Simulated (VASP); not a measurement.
SrMg:

```xyz
2
Lattice="0.0000 3.4995 3.4995 3.4995 0.0000 3.4995 3.4995 3.4995 0.0000" Properties=species:S:1:pos:R:3 pbc="T T T"
Sr    3.4995    3.4995    3.4995
Mg    0.0000    0.0000    0.0000
```

The cell comes from a database or a generator and needn't be the stable form of this composition.

* Program: VASP 6.6.1
* Task: single point
* Functional: PBE
* Potentials or basis: VASP PAW PBE potentials, release 64 (Sr_sv, Mg)
* Cutoff: 520 eV
* k mesh: 7 × 7 × 7
* Occupations: fermi-dirac, width 0.05 eV
* Spin: no spin polarisation

On this cell: pressure 0.1 GPa; largest force zero by symmetry; band gap on the k mesh none (metal or under the smearing width).

The same run follows on a disturbed copy (atoms moved at random, drawn with an rms of 0.05 Å):

```
Sr Mg
1.0
     0.00000    3.49951    3.49951
     3.49951    0.00000    3.49951
     3.49951    3.49951    0.00000
Sr Mg
1 1
Cartesian
  3.5006 3.5191 3.5114
  0.0075 -0.0520 -0.0057
```

Problem. What does the disturbed cell give?

Solution. The energy (extrapolated to zero smearing) moves by +2.6 meV/atom; pressure 0.2 GPa; largest force 0.140 eV/Å; band gap on the k mesh none (metal or under the smearing width).

Forces in eV/Å, atoms in the order of the input:
```
Sr   0.012 -0.136 -0.033
Mg  -0.012  0.136  0.033
```

Stress tensor (GPa, compression positive):
```
 0.12  0.00  0.00
 0.00  0.21 -0.01
 0.00 -0.01  0.13
```

Run times: of two timed runs behind this (PBE single point; inputs of 2 atoms), the shorter needed 18 s of wall time and the longer 2.1 min, on one MPI rank of AMD EPYC 9R45 (Zen 5). Launch command: `mpirun -np 1 vasp_std > vasp.out`. The hosts were shared with other jobs, which can slow a run.
